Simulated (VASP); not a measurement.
# MnS: the band gap up a ladder of functionals, part 2 of 7

Wanted: bands and gap of MnS from one functional after another. The start cell is built, not measured: it takes the structure of a Materials Project entry for MnSe (space group 225 there), with some of its atoms replaced by other elements, volume scaled by an estimate. LASPH is on for some levels and off for others; the table marks which.

VASP 6.6.1, plane waves and PAW; the level of theory is named at each step.

Still holding for the runs below: The cell holds one magnetic atom, so no antiferromagnetic order fits into it. Experiment finds antiferromagnetic order in this phase (below 150 K, arxiv:1108.4537), so this ferromagnetic run describes another state. The k-mesh is coarse for a metal.

So far. Step 2 (Relaxation of the start cell): It ends with forces that vanish by symmetry and a pressure of -0.05 GPa. The relaxed cell has a = 5.109 Å (conventional setting).

### 3. Second relaxation

Level of this step: PBE, spin-polarised from a ferromagnetic start (one magnetic atom a cell); plane waves and PAW (Mn_pv, S) (VASP).

The basis stayed that of the start cell while the cell moved. A rerun from the cell reached resets it; the error of the finite cutoff stays. The mesh changes with the cell too.

The input, INCAR:

```
SYSTEM = MnS
PREC = Accurate
ENCUT = 400
EDIFF = 1E-06
NELM = 100
ISMEAR = -1
SIGMA = 0.05
LREAL = .FALSE.
ALGO = Normal
GGA = PE
NBANDS = 16
ISPIN = 2
MAGMOM = 4 0
LMAXMIX = 4
LORBIT = 11
LWAVE = .FALSE.
LCHARG = .FALSE.
KPAR = 4
IBRION = 2
NSW = 60
ISIF = 3
EDIFFG = -0.01
```

The input, POSCAR:

```
MnS
1.0
    0.0000000000      2.5544641168      2.5544641168
    2.5544641168      0.0000000000      2.5544641168
    2.5544641168      2.5544641168      0.0000000000
Mn S
1 1
Direct
    0.0000000000      0.0000000000      0.0000000000
    0.5000000000      0.5000000000      0.5000000000
```

The input, KPOINTS:

```
Automatic mesh
0
Gamma
8 8 8
0 0 0
```

PAW data sets: Mn_pv and S (PBE family, release 64).

The run is started by

```sh
$ mpirun -np 4 vasp_std
```

The program printed:

```text
[... set-up lines as in an earlier step ...]
 entering main loop
       N       E                     dE             d eps       ncg     rms          rms(c)
DAV:   1     0.124023687125E+03    0.12402E+03   -0.93742E+03  1880   0.103E+03
DAV:   2    -0.100645507509E+02   -0.13409E+03   -0.12743E+03  2168   0.297E+02
DAV:   3    -0.151669611044E+02   -0.51024E+01   -0.50713E+01  2216   0.651E+01
DAV:   4    -0.152247854661E+02   -0.57824E-01   -0.57818E-01  2248   0.714E+00
DAV:   5    -0.152259387354E+02   -0.11533E-02   -0.11533E-02  2176   0.102E+00    0.120E+01
DAV:   6    -0.141778249387E+02    0.10481E+01   -0.80929E+00  1920   0.354E+01    0.111E+01
DAV:   7    -0.140870837248E+02    0.90741E-01   -0.10245E+00  1872   0.153E+01    0.636E+00
DAV:   8    -0.140937049700E+02   -0.66212E-02   -0.40968E-02  2064   0.189E+00    0.361E+00
DAV:   9    -0.140855402764E+02    0.81647E-02   -0.23122E-02  2088   0.161E+00    0.656E-01
DAV:  10    -0.140887712723E+02   -0.32310E-02   -0.43904E-03  2008   0.686E-01    0.166E-01
DAV:  11    -0.140887008317E+02    0.70441E-04   -0.72231E-04  2072   0.200E-01    0.105E-01
DAV:  12    -0.140887381756E+02   -0.37344E-04   -0.12179E-04  1984   0.985E-02    0.728E-02
DAV:  13    -0.140887388949E+02   -0.71937E-06   -0.13086E-05  2048   0.463E-02    0.563E-02
DAV:  14    -0.140887495928E+02   -0.10698E-04   -0.98800E-06  1944   0.354E-02    0.102E-02
DAV:  15    -0.140887503496E+02   -0.75683E-06   -0.80304E-07  1448   0.731E-03
   1 F= -.14088750E+02 E0= -.14085247E+02  d E =-.140888E+02  mag=     4.5963
 curvature:   0.00 expect dE= 0.000E+00 dE for cont linesearch  0.000E+00
 trial: gam= 0.00000 g(F)=  0.770E-60 g(S)=  0.358E-04 ort = 0.000E+00 (trialstep = 0.100E+01)
 search vector abs. value=  0.358E-04
 bond charge predicted
       N       E                     dE             d eps       ncg     rms          rms(c)
DAV:   1    -0.140894696275E+02   -0.72003E-03   -0.10811E-02  1856   0.147E+00    0.268E-01
DAV:   2    -0.140888213424E+02    0.64829E-03   -0.25984E-03  1856   0.814E-01    0.242E-01
DAV:   3    -0.140887860735E+02    0.35269E-04   -0.11827E-04  1952   0.154E-01    0.575E-02
DAV:   4    -0.140887745532E+02    0.11520E-04   -0.51188E-05  2000   0.427E-02    0.306E-02
DAV:   5    -0.140887719867E+02    0.25665E-05   -0.74333E-06  2064   0.322E-02    0.197E-02
DAV:   6    -0.140887711939E+02    0.79279E-06   -0.89048E-07  1448   0.858E-03
   2 F= -.14088771E+02 E0= -.14085327E+02  d E =-.208443E-04  mag=     4.6004
 trial-energy change:   -0.000021  1 .order   -0.000017   -0.000036    0.000002
 step:   0.9457(harm=  0.9457)  dis= 0.00000  next Energy=   -14.088767 (dE=-0.169E-04)
 reached required accuracy - stopping structural energy minimisation
```

Elapsed: 5.8 s, on 4 MPI ranks of Intel Xeon 6975P-C (Granite Rapids), shared host; peak memory 0.57 GiB.

OUTCAR, selected parts (step 3):

```text
  LATTYP: Found a face centered cubic cell.
 ALAT       =     5.1089282336

The static configuration has the point symmetry O_h .

 Found     29 irreducible k-points:

   k-points           NKPTS =     29   k-points in BZ     NKDIM =     29   number of bands    NBANDS=     16

   dimension x,y,z NGX =    24 NGY =   24 NGZ =   24
   dimension x,y,z NGXF=    48 NGYF=   48 NGZF=   48

   ENCUT  =  400.0 eV  29.40 Ry    5.42 a.u.   5.89  5.89  5.89*2*pi/ulx,y,z

   NELECT =      19.0000    total number of electrons

 E-fermi :   7.2680

 spin component 1
 k-point     1 :       0.0000    0.0000    0.0000
  band No.  band energies     occupation
    ...
      8       3.9801      1.00000
      9       3.9801      1.00000
     10       5.3403      1.00000
     11       5.3403      1.00000
     12       5.3403      1.00000
     13       9.4276      0.00000
     14      15.9983      0.00000
     15      15.9983      0.00000
     16      15.9983      0.00000

 k-point     2 :       0.1250    0.0000    0.0000
  band No.  band energies     occupation
    ...
      8       3.9744      1.00000
      9       3.9744      1.00000
     10       4.8449      1.00000
     11       5.9086      1.00000
     12       5.9086      1.00000
     13      10.3449      0.00000
     14      14.8703      0.00000
     15      15.8704      0.00000
     16      15.8704      0.00000

 k-point     3 :       0.2500    0.0000    0.0000
  band No.  band energies     occupation
    ...
      8       4.1711      1.00000
      9       4.1711      1.00000
     10       4.6917      1.00000
     11       6.8094      0.99990
     12       6.8094      0.99990
     13      11.1203      0.00000
     14      14.4989      0.00000
     15      14.5945      0.00000
     16      14.5945      0.00000

 k-point     4 :       0.3750    0.0000    0.0000
  band No.  band energies     occupation
    ...
      6       2.3717      1.00000
      7       2.3717      1.00000
      8       4.3826      1.00000
      9       4.3826      1.00000
     10       4.8024      1.00000
     11       7.5631      0.00272
     12       7.5631      0.00272
     13      10.5147      0.00000
     14      13.2558      0.00000
     15      13.2558      0.00000
    ...

  Total       -0.0012781     -0.0012781     -0.0012781      0.0000000      0.0000000     -0.0000000
  in kB       -0.0613264     -0.0613264     -0.0613264      0.0000000      0.0000000     -0.0000000
  external PRESSURE =      -0.0613264 kB  Pullay stress =       0.0000000 kB

  energy-cutoff  :      400.00
  volume of cell :       33.39
      direct lattice vectors                 reciprocal lattice vectors
    -0.000000000  2.555835332  2.555835332    -0.195630757  0.195630757  0.195630757
     2.555835332  0.000000000  2.555835332     0.195630757 -0.195630757  0.195630757
     2.555835332  2.555835332 -0.000000000     0.195630757  0.195630757 -0.195630757

 POSITION                                       TOTAL-FORCE (eV/Angst)
 -----------------------------------------------------------------------------------
     -0.00000      2.55584      2.55584         0.000000     -0.000000     -0.000000
      2.55584      2.55584      2.55584         0.000000      0.000000      0.000000
 -----------------------------------------------------------------------------------
    total drift:                               -0.000000     -0.000000      0.000000

  FREE ENERGIE OF THE ION-ELECTRON SYSTEM (eV)
  ---------------------------------------------------
  free  energy   TOTEN  =       -14.0887711939 eV

  energy  without entropy=      -14.0818822605  energy(sigma->0) =      -14.08532673

 total charge
# of ion       s       p       d       tot
------------------------------------------
    1        0.225   6.181   4.953  11.359
    2        1.328   2.412   0.000   3.740
--------------------------------------------------
tot          1.553   8.593   4.953  15.099

 magnetization (x)
# of ion       s       p       d       tot
------------------------------------------
    1        0.053   0.042   4.075   4.170
    2        0.028   0.070   0.000   0.098
--------------------------------------------------
tot          0.081   0.112   4.075   4.269

[... 2 parts as in an earlier step ...]

[... 11 further parts left out ...]
```

CONTCAR:

```
MnS
   1.00000000000000
    -0.0000000000000000    2.5558353322084986    2.5558353322084986
     2.5558353322084986    0.0000000000000000    2.5558353322084986
     2.5558353322084986    2.5558353322084986   -0.0000000000000000
  Mn              S
     1     1
Direct
     1.0000000000000000    0.0000000000000000    0.0000000000000000
     0.5000000000000000    0.5000000000000000    0.5000000000000000
```

Little changed from the start: no atom moved by 0.005 Å and no cell edge by 0.1 %.

Numbers from this step:

```
irreducible k-points                              : 29
free energy (TOTEN)                               : -14.09 eV
energy at zero smearing                           : -14.09 eV
Fermi energy                                      : 7.268 eV
pressure                                          : -0.006133 GPa
moment of the cell, from the last line of the log : 4.600 μB
SCF cycles over all ionic steps                   : 21
```

It ends with forces that vanish by symmetry and a pressure of -0.01 GPa.

[end of part 2 of 7]

[Lines on the potential files, build, host, timing and source positions are cut from VASP's logs without a mark.]

[Logs are printed without paths, hosts, clocks, repeated set-up lines and the standing remarks that a program may print on its own settings, such as how far it seeks lower states.]

[Hosts, paths, dates, database ids (printed as entryN), source tags and the programs' standing remarks are cut or masked in the printed files.]

[A measured line is paired with the nearest computed mode of its activity, which favours agreement.]

[In band tables of VASP the shares of atoms and orbitals are scaled to a sum of 1 inside the atoms' spheres.]
